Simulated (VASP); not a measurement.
**InTe: how cutoff and mesh change the relaxed cell**

Aim: test the relaxed volume of InTe against cutoff and mesh. The starting structure is a measured crystal structure from the Crystallography Open Database.

Calculated with VASP 6.6.1; Kohn-Sham DFT with plane waves and PAW; PBEsol.

## (1) Starting point

It takes space group Fm-3m (No. 225, cubic). The conventional cell has a = 6.160 Å, b = 6.160 Å, c = 6.160 Å, α = 90.00°, β = 90.00°, γ = 90.00°. Nearest to Te lie 6 In at 3.08 Å. Nearest to In lie 6 Te at 3.08 Å. Farther neighbours and most contacts between anions are not listed.

Structure file:

```cif
data_structure
_symmetry_space_group_name_H-M 'P 1'
_symmetry_Int_Tables_number 1
_cell_length_a 4.3558
_cell_length_b 4.3558
_cell_length_c 4.3558
_cell_angle_alpha 60.000
_cell_angle_beta 60.000
_cell_angle_gamma 60.000
_cell_volume 58.44
loop_
_atom_site_label
_atom_site_type_symbol
_atom_site_fract_x
_atom_site_fract_y
_atom_site_fract_z
_atom_site_occupancy
Te1 Te 0.50000 0.50000 0.50000 1
In2 In 0.00000 0.00000 0.00000 1
```

## (2) Reference relaxation

INCAR reads:

```
SYSTEM = InTe
PREC = Accurate
ENCUT = 450
EDIFF = 1E-06
NELM = 100
ISMEAR = 1
SIGMA = 0.1
LREAL = .FALSE.
ALGO = Normal
GGA = PS
NBANDS = 15
LORBIT = 11
LWAVE = .FALSE.
LCHARG = .FALSE.
KPAR = 2
IBRION = 2
NSW = 50
ISIF = 3
EDIFFG = -0.01
```

POSCAR reads:

```
InTe
1.0
    0.0000000000      3.0800000000      3.0800000000
    3.0800000000      0.0000000000      3.0800000000
    3.0800000000      3.0800000000      0.0000000000
Te In
1 1
Direct
    0.5000000000      0.5000000000      0.5000000000
    0.0000000000      0.0000000000      0.0000000000
```

KPOINTS reads:

```
Automatic mesh
0
Gamma
8 8 8
0 0 0
```

Potentials, in the order of the species: Te and In_d (PBE family, release 64).

On the command line:

```
mpirun -np 2 vasp_std
```

The log of the run:

```text
[banner, memory and clock lines left out]
running    2 mpi-ranks, on    1 nodes
 distrk:  each k-point on    1 cores,    2 groups
 distr:  one band on    1 cores,    1 groups

 POSCAR found type information on POSCAR TeIn
 POSCAR found :  2 types and       2 ions
|                                                                             |
|               ----> ADVICE to this user running VASP <----                  |
|                                                                             |
|     You enforced a specific xc type in the INCAR file but a different       |
|     [... a line on the potential file left out ...]
|     I HOPE YOU KNOW WHAT YOU ARE DOING!                                     |
|                                                                             |

 LDA part: xc-table for (Slater+PW92), standard interpolation
 POSCAR, INCAR and KPOINTS ok, starting setup
 FFT: planning ... GRIDC
 FFT: planning ... GRID_SOFT
 FFT: planning ... GRID
 WAVECAR not read
 entering main loop
       N       E                     dE             d eps       ncg     rms          rms(c)
DAV:   1     0.109551357533E+03    0.10955E+03   -0.77298E+03   870   0.115E+03
DAV:   2    -0.267641359015E+00   -0.10982E+03   -0.10650E+03   961   0.285E+02
DAV:   3    -0.695115748767E+01   -0.66835E+01   -0.66220E+01  1129   0.728E+01
DAV:   4    -0.713893115210E+01   -0.18777E+00   -0.18772E+00  1177   0.132E+01
DAV:   5    -0.714351567745E+01   -0.45845E-02   -0.45845E-02  1229   0.168E+00    0.548E+00
DAV:   6    -0.707523901911E+01    0.68277E-01   -0.13350E-01  1217   0.654E+00    0.318E+00
DAV:   7    -0.707032222271E+01    0.49168E-02   -0.41702E-02  1267   0.260E+00    0.741E-01
DAV:   8    -0.706971094793E+01    0.61127E-03   -0.56265E-03  1196   0.113E+00    0.138E-01
DAV:   9    -0.706975215833E+01   -0.41210E-04   -0.31647E-04  1201   0.207E-01    0.602E-02
DAV:  10    -0.706975838811E+01   -0.62298E-05   -0.15401E-05  1167   0.307E-02    0.363E-02
DAV:  11    -0.706975914143E+01   -0.75332E-06   -0.34385E-06  1066   0.212E-02
   1 F= -.70697591E+01 E0= -.70695368E+01  d E =-.706976E+01
 curvature:   0.00 expect dE= 0.000E+00 dE for cont linesearch  0.000E+00
 trial: gam= 0.00000 g(F)=  0.120E-60 g(S)=  0.246E-03 ort = 0.000E+00 (trialstep = 0.100E+01)
 search vector abs. value=  0.246E-03
 bond charge predicted
       N       E                     dE             d eps       ncg     rms          rms(c)
DAV:   1    -0.707285394763E+01   -0.30956E-02   -0.74477E-02  1101   0.485E+00    0.330E-01
DAV:   2    -0.707034216358E+01    0.25118E-02   -0.51431E-03  1108   0.144E+00    0.126E-01
DAV:   3    -0.706990565424E+01    0.43651E-03   -0.13325E-03  1171   0.651E-01    0.402E-02
DAV:   4    -0.706989453386E+01    0.11120E-04   -0.44220E-05   926   0.551E-02    0.299E-02
DAV:   5    -0.706988949809E+01    0.50358E-05   -0.28111E-06  1183   0.161E-02    0.184E-02
DAV:   6    -0.706988690278E+01    0.25953E-05   -0.18561E-06   936   0.135E-02    0.306E-03
DAV:   7    -0.706988695233E+01   -0.49549E-07   -0.23814E-07   540   0.815E-03
   2 F= -.70698870E+01 E0= -.70696534E+01  d E =-.127811E-03
 trial-energy change:   -0.000128  1 .order   -0.000117   -0.000246    0.000011
 step:   0.9651(harm=  0.9568)  dis= 0.00000  next Energy=    -7.069887 (dE=-0.128E-03)
 reached required accuracy - stopping structural energy minimisation
```

The job ended after 17 s (2 MPI ranks of AMD EPYC 7R43, shared host; peak memory 0.29 GiB).

The logs omit lines about the potential files and the build; timing stands in the text.

Parts of OUTCAR (step 2):

```text
ion  position               nearest neighbor table
   1  0.500  0.500  0.500-   2 3.08   2 3.08   2 3.08   2 3.08   2 3.08   2 3.08
   2  0.000  0.000  0.000-   1 3.08   1 3.08   1 3.08   1 3.08   1 3.08   1 3.08

  LATTYP: Found a face centered cubic cell.
 ALAT       =     6.1600000000

 Subroutine GETGRP returns: Found 48 space group operations
 (whereof 48 operations were pure point group operations)

The static configuration has the point symmetry O_h .

 Found     29 irreducible k-points:

   k-points           NKPTS =     29   k-points in BZ     NKDIM =     29   number of bands    NBANDS=     15

   dimension x,y,z NGX =    30 NGY =   30 NGZ =   30
   dimension x,y,z NGXF=    60 NGYF=   60 NGZF=   60

   ENCUT  =  450.0 eV  33.07 Ry    5.75 a.u.   7.53  7.53  7.53*2*pi/ulx,y,z

   NELECT =      19.0000    total number of electrons

 k-points in reciprocal lattice and weights: Automatic mesh
   0.00000000  0.00000000  0.00000000       0.002
   0.12500000  0.00000000  0.00000000       0.016
   0.25000000  0.00000000  0.00000000       0.016
   0.37500000  0.00000000  0.00000000       0.016
   0.50000000  0.00000000  0.00000000       0.008
   0.12500000  0.12500000  0.00000000       0.012
   0.25000000  0.12500000  0.00000000       0.047
   0.37500000  0.12500000  0.00000000       0.047
   0.50000000  0.12500000  0.00000000       0.047
[...]
-0.37500000  0.50000000  0.12500000       0.023
  -0.25000000  0.50000000  0.25000000       0.012

 average (electrostatic) potential at core
       1 -87.6094       2 -94.3528

 E-fermi :   6.9476

 k-point     1 :       0.0000    0.0000    0.0000
  band No.  band energies     occupation
    ...
      6      -5.7655      2.00000
      7       4.5634      2.00000
      8       5.2335      2.00000
      9       5.2335      2.00000
     10       5.2335      2.00000
     11      12.1254      0.00000
     12      12.1254      0.00000
     13      12.1254      0.00000
     14      12.3504      0.00000
     15      12.3504      0.00000

 k-point     2 :       0.1250    0.0000    0.0000
  band No.  band energies     occupation
    ...
      6      -5.6368      2.00000
      7       3.1882      2.00000
      8       5.2534      2.00000
      9       5.2534      2.00000
     10       6.4219      2.00000
     11      11.0696      0.00000
     12      11.2171      0.00000
     13      11.2171      0.00000
     14      12.4421      0.00000
     15      12.7430      0.00000

 k-point     3 :       0.2500    0.0000    0.0000
  band No.  band energies     occupation
    ...
      5      -7.7344      2.00000
      6      -5.2815      2.00000
      7       1.6060      2.00000
      8       5.3219      2.00000
      9       5.3219      2.00000
     10       7.3926     -0.00000
     11       9.9674      0.00000
     12       9.9974      0.00000
     13       9.9974      0.00000
     14      12.7912      0.00000
    ...

  Total       -0.0026293     -0.0026293     -0.0026293      0.0000000      0.0000000     -0.0000000
  in kB       -0.0717871     -0.0717871     -0.0717871      0.0000000      0.0000000     -0.0000000
  external PRESSURE =      -0.0717871 kB  Pullay stress =       0.0000000 kB

  energy-cutoff  :      450.00
  volume of cell :       58.68
      direct lattice vectors                 reciprocal lattice vectors
     0.000000000  3.084329326  3.084329326    -0.162109797  0.162109797  0.162109797
     3.084329326  0.000000000  3.084329326     0.162109797 -0.162109797  0.162109797
     3.084329326  3.084329326  0.000000000     0.162109797  0.162109797 -0.162109797

 POSITION                                       TOTAL-FORCE (eV/Angst)
 -----------------------------------------------------------------------------------
      3.08433      3.08433      3.08433        -0.000000      0.000000      0.000000
      3.08433      0.00000      3.08433         0.000000     -0.000000     -0.000000
 -----------------------------------------------------------------------------------
    total drift:                                0.000000      0.000000      0.000000

  FREE ENERGIE OF THE ION-ELECTRON SYSTEM (eV)
  ---------------------------------------------------
  free  energy   TOTEN  =        -7.0698869523 eV

  energy  without entropy=       -7.0691863526  energy(sigma->0) =       -7.06965342

 reached required accuracy - stopping structural energy minimisation

 total charge
# of ion       s       p       d       tot
------------------------------------------
    1        1.385   1.954   0.033   3.373
    2        0.959   0.478   9.871  11.307
--------------------------------------------------
tot          2.343   2.432   9.904  14.680

[... 3 further parts left out ...]
```

This run has no spin polarisation. Its electron count is odd, so without a moment it is a metal by construction. The run shows no gap at this level; if that holds and bands cross the Fermi level widely, this k-mesh is coarse for it. The PAW data sets were made with PBE, which is usual practice but a small mismatch for other functionals. The run keeps the 48 symmetry operations of its start, so it cannot find a distortion of lower symmetry.

The reference relaxation ends at 29.341 Å³ an atom.

## (3) Relaxation with a cutoff of 240 eV

Against step 2 the input has ENCUT = 240.

Edit INCAR of step 2 so:

```diff
@@ -2,3 +2,3 @@
 PREC = Accurate
-ENCUT = 450
+ENCUT = 240
 EDIFF = 1E-06
```

POSCAR is that of step 2.

KPOINTS is that of step 2.

On the command line:

```
mpirun -np 2 vasp_std
```

The log of the run:

```text
[banner, memory and clock lines left out]
running    2 mpi-ranks, on    1 nodes
[...]
[... a notice as in an earlier step ...]

 LDA part: xc-table for (Slater+PW92), standard interpolation
 POSCAR, INCAR and KPOINTS ok, starting setup
[...]
entering main loop
       N       E                     dE             d eps       ncg     rms          rms(c)
DAV:   1     0.865178743053E+02    0.86518E+02   -0.55778E+03   900   0.707E+02
DAV:   2    -0.258913541533E+01   -0.89107E+02   -0.87117E+02   947   0.224E+02
DAV:   3    -0.705391282131E+01   -0.44648E+01   -0.44469E+01  1108   0.546E+01
DAV:   4    -0.713882328841E+01   -0.84910E-01   -0.84855E-01  1206   0.801E+00
[...]
DAV:  10    -0.706637764838E+01   -0.61937E-05   -0.11148E-05  1097   0.221E-02    0.369E-02
DAV:  11    -0.706637899307E+01   -0.13447E-05   -0.29293E-06  1038   0.112E-02    0.727E-03
DAV:  12    -0.706637914948E+01   -0.15641E-06   -0.10937E-07   617   0.425E-03
   1 F= -.70663791E+01 E0= -.70661586E+01  d E =-.706638E+01
[...]
DAV:   5    -0.706653042313E+01    0.32531E-05   -0.72394E-06  1176   0.285E-02    0.260E-02
DAV:   6    -0.706653180140E+01   -0.13783E-05   -0.38929E-06  1078   0.160E-02    0.401E-03
DAV:   7    -0.706653154823E+01    0.25317E-06   -0.19759E-07   498   0.479E-03
   2 F= -.70665315E+01 E0= -.70663344E+01  d E =-.152399E-03
 trial-energy change:   -0.000152  1 .order   -0.000160   -0.000587    0.000267
 step:   0.6757(harm=  0.6876)  dis= 0.00000  next Energy=    -7.066575 (dE=-0.196E-03)
[...]
N       E                     dE             d eps       ncg     rms          rms(c)
DAV:   1    -0.706732408818E+01   -0.79229E-03   -0.18273E-02  1087   0.216E+00    0.164E-01
DAV:   2    -0.706669511584E+01    0.62897E-03   -0.11782E-03  1066   0.615E-01    0.631E-02
DAV:   3    -0.706658307891E+01    0.11204E-03   -0.32686E-04  1087   0.290E-01    0.217E-02
DAV:   4    -0.706657975987E+01    0.33190E-05   -0.88382E-06   947   0.215E-02    0.164E-02
DAV:   5    -0.706657808095E+01    0.16789E-05   -0.56962E-07   534   0.793E-03    0.748E-03
DAV:   6    -0.706657710485E+01    0.97610E-06   -0.61248E-07   540   0.665E-03
   3 F= -.70665771E+01 E0= -.70663716E+01  d E =-.197955E-03
[...]
reached required accuracy - stopping structural energy minimisation
```

Wall time 12 s (2 MPI ranks); peak memory 0.22 GiB.

Parts of OUTCAR (step 3):

```text
  Total        0.0020343      0.0020343      0.0020343     -0.0000000      0.0000000     -0.0000000
  in kB        0.0560212      0.0560212      0.0560212     -0.0000000      0.0000000     -0.0000000
  external PRESSURE =       0.0560212 kB  Pullay stress =       0.0000000 kB

 POSITION                                       TOTAL-FORCE (eV/Angst)
 -----------------------------------------------------------------------------------
      3.07548      3.07548      3.07548         0.000000      0.000000     -0.000000
     -0.00000      0.00000      0.00000        -0.000000     -0.000000      0.000000
 -----------------------------------------------------------------------------------
    total drift:                                0.000000     -0.000000     -0.000000

  FREE ENERGIE OF THE ION-ELECTRON SYSTEM (eV)
  ---------------------------------------------------
  free  energy   TOTEN  =        -7.0665771049 eV

  energy  without entropy=       -7.0659606569  energy(sigma->0) =       -7.06637162

[... 2 parts as in an earlier step ...]

[... 2 further parts left out ...]
[key lines of the parts left out:]
E-fermi :   7.0640
```

With a cutoff of 240 eV the cell ends at 29.090 Å³ an atom, -0.86 % from the reference.

## (4) Relaxation with a 4×4×4 mesh

Against step 2 the input has a 4×4×4 mesh.

Edit INCAR of step 3 so:

```diff
@@ -2,3 +2,3 @@
 PREC = Accurate
-ENCUT = 240
+ENCUT = 450
 EDIFF = 1E-06
```

POSCAR is that of step 3.

KPOINTS reads:

```
Automatic mesh
0
Gamma
4 4 4
0 0 0
```

On the command line:

```
mpirun -np 2 vasp_std
```

The log of the run:

```text
[... set-up lines as in an earlier step ...]
 entering main loop
       N       E                     dE             d eps       ncg     rms          rms(c)
DAV:   1     0.114171992452E+03    0.11417E+03   -0.79309E+03   240   0.120E+03
DAV:   2    -0.315816334163E+00   -0.11449E+03   -0.11107E+03   268   0.295E+02
DAV:   3    -0.704136210601E+01   -0.67255E+01   -0.67101E+01   310   0.738E+01
DAV:   4    -0.722431448305E+01   -0.18295E+00   -0.18292E+00   342   0.128E+01
[...]
DAV:   9    -0.715429907992E+01   -0.43833E-04   -0.35551E-04   331   0.231E-01    0.533E-02
DAV:  10    -0.715430477828E+01   -0.56984E-05   -0.17274E-05   358   0.366E-02    0.347E-02
DAV:  11    -0.715430521497E+01   -0.43669E-06   -0.52155E-06   297   0.321E-02
   1 F= -.71543052E+01 E0= -.71535274E+01  d E =-.715431E+01
[...]
N       E                     dE             d eps       ncg     rms          rms(c)
DAV:   1    -0.716879481965E+01   -0.14490E-01   -0.35052E-01   289   0.104E+01    0.739E-01
[...]
DAV:   5    -0.715460290653E+01    0.10328E-04   -0.14338E-05   380   0.384E-02    0.415E-02
DAV:   6    -0.715460313738E+01   -0.23085E-06   -0.91004E-06   314   0.280E-02
   2 F= -.71546031E+01 E0= -.71538253E+01  d E =-.297922E-03
 trial-energy change:   -0.000298  1 .order   -0.000329   -0.001171    0.000512
 step:   0.6710(harm=  0.6957)  dis= 0.00000  next Energy=    -7.154688 (dE=-0.383E-03)
[...]
N       E                     dE             d eps       ncg     rms          rms(c)
DAV:   1    -0.715620516426E+01   -0.16023E-02   -0.38282E-02   289   0.348E+00    0.239E-01
DAV:   2    -0.715491177528E+01    0.12934E-02   -0.26617E-03   296   0.104E+00    0.895E-02
DAV:   3    -0.715468604714E+01    0.22573E-03   -0.67842E-04   317   0.469E-01    0.312E-02
DAV:   4    -0.715467955022E+01    0.64969E-05   -0.23269E-05   261   0.406E-02    0.222E-02
DAV:   5    -0.715467669362E+01    0.28566E-05   -0.11681E-06   251   0.123E-02    0.125E-02
DAV:   6    -0.715467481678E+01    0.18768E-05   -0.15009E-06   237   0.116E-02    0.195E-03
DAV:   7    -0.715467492377E+01   -0.10699E-06   -0.14027E-07   155   0.473E-03
   3 F= -.71546749E+01 E0= -.71538971E+01  d E =-.369709E-03
[...]
reached required accuracy - stopping structural energy minimisation
```

Run time: 10 s. Hardware: 2 MPI ranks; peak memory 0.27 GiB; 19 s of CPU time.

Parts of OUTCAR (step 4):

```text
  Total       -0.0005318     -0.0005318     -0.0005318      0.0000000      0.0000000      0.0000000
  in kB       -0.0146700     -0.0146700     -0.0146700      0.0000000      0.0000000      0.0000000
  external PRESSURE =      -0.0146700 kB  Pullay stress =       0.0000000 kB

 POSITION                                       TOTAL-FORCE (eV/Angst)
 -----------------------------------------------------------------------------------
      3.07366      3.07366      3.07366        -0.000000     -0.000000     -0.000000
      0.00000     -0.00000      0.00000         0.000000      0.000000      0.000000
 -----------------------------------------------------------------------------------
    total drift:                               -0.000000      0.000000      0.000000

  FREE ENERGIE OF THE ION-ELECTRON SYSTEM (eV)
  ---------------------------------------------------
  free  energy   TOTEN  =        -7.1546749238 eV

  energy  without entropy=       -7.1523414453  energy(sigma->0) =       -7.15389710

[... 1 part as in an earlier step ...]

[... 3 further parts left out ...]
[key lines of the parts left out:]
E-fermi :   6.2852
```

With a 4×4×4 mesh the cell ends at 29.038 Å³ an atom, -1.03 % from the reference.

## (5) Relaxation with a cutoff of 600 eV

Against step 2 the input has ENCUT = 600.

Edit INCAR of step 4 so:

```diff
@@ -2,3 +2,3 @@
 PREC = Accurate
-ENCUT = 450
+ENCUT = 600
 EDIFF = 1E-06
```

POSCAR is that of step 4.

KPOINTS reads:

```
Automatic mesh
0
Gamma
8 8 8
0 0 0
```

On the command line:

```
mpirun -np 2 vasp_std
```

The log of the run:

```text
[... set-up lines as in an earlier step ...]
 entering main loop
       N       E                     dE             d eps       ncg     rms          rms(c)
DAV:   1     0.126035729173E+03    0.12604E+03   -0.91415E+03   870   0.144E+03
DAV:   2     0.196811788096E+01   -0.12407E+03   -0.12026E+03   884   0.333E+02
DAV:   3    -0.690701240511E+01   -0.88751E+01   -0.87644E+01  1164   0.847E+01
DAV:   4    -0.713263655453E+01   -0.22562E+00   -0.22555E+00  1043   0.147E+01
[...]
DAV:   9    -0.707001312396E+01   -0.45422E-04   -0.34815E-04  1179   0.229E-01    0.615E-02
DAV:  10    -0.707001788616E+01   -0.47622E-05   -0.19207E-05  1250   0.415E-02    0.431E-02
DAV:  11    -0.707001818959E+01   -0.30342E-06   -0.54938E-06  1066   0.298E-02
   1 F= -.70700182E+01 E0= -.70697959E+01  d E =-.707002E+01
[...]
N       E                     dE             d eps       ncg     rms          rms(c)
DAV:   1    -0.707203121648E+01   -0.20133E-02   -0.47739E-02  1101   0.389E+00    0.264E-01
DAV:   2    -0.707042651548E+01    0.16047E-02   -0.32921E-03  1108   0.115E+00    0.101E-01
DAV:   3    -0.707014729659E+01    0.27922E-03   -0.85268E-04  1143   0.522E-01    0.316E-02
DAV:   4    -0.707013973091E+01    0.75657E-05   -0.28308E-05   954   0.452E-02    0.238E-02
DAV:   5    -0.707013617378E+01    0.35571E-05   -0.15267E-06   928   0.131E-02    0.129E-02
DAV:   6    -0.707013421362E+01    0.19602E-05   -0.16376E-06   814   0.125E-02    0.202E-03
DAV:   7    -0.707013433346E+01   -0.11984E-06   -0.19365E-07   540   0.610E-03
   2 F= -.70701343E+01 E0= -.70699029E+01  d E =-.116144E-03
 trial-energy change:   -0.000116  1 .order   -0.000092   -0.000157   -0.000028
 step:   1.0979(harm=  1.2161)  dis= 0.00000  next Energy=    -7.070136 (dE=-0.118E-03)
 reached required accuracy - stopping structural energy minimisation
```

Run time: 33 s. Hardware: 2 MPI ranks; peak memory 0.36 GiB.

[end of part 1 of 2]

[Lines on the potential files, build, host, timing and source positions are cut from VASP's logs without a mark.]

[Logs are printed without paths, hosts, clocks, repeated set-up lines and the standing remarks that a program may print on its own settings, such as how far it seeks lower states.]

[Hosts, paths, dates, database ids (printed as entryN), source tags and the programs' standing remarks are cut or masked in the printed files.]
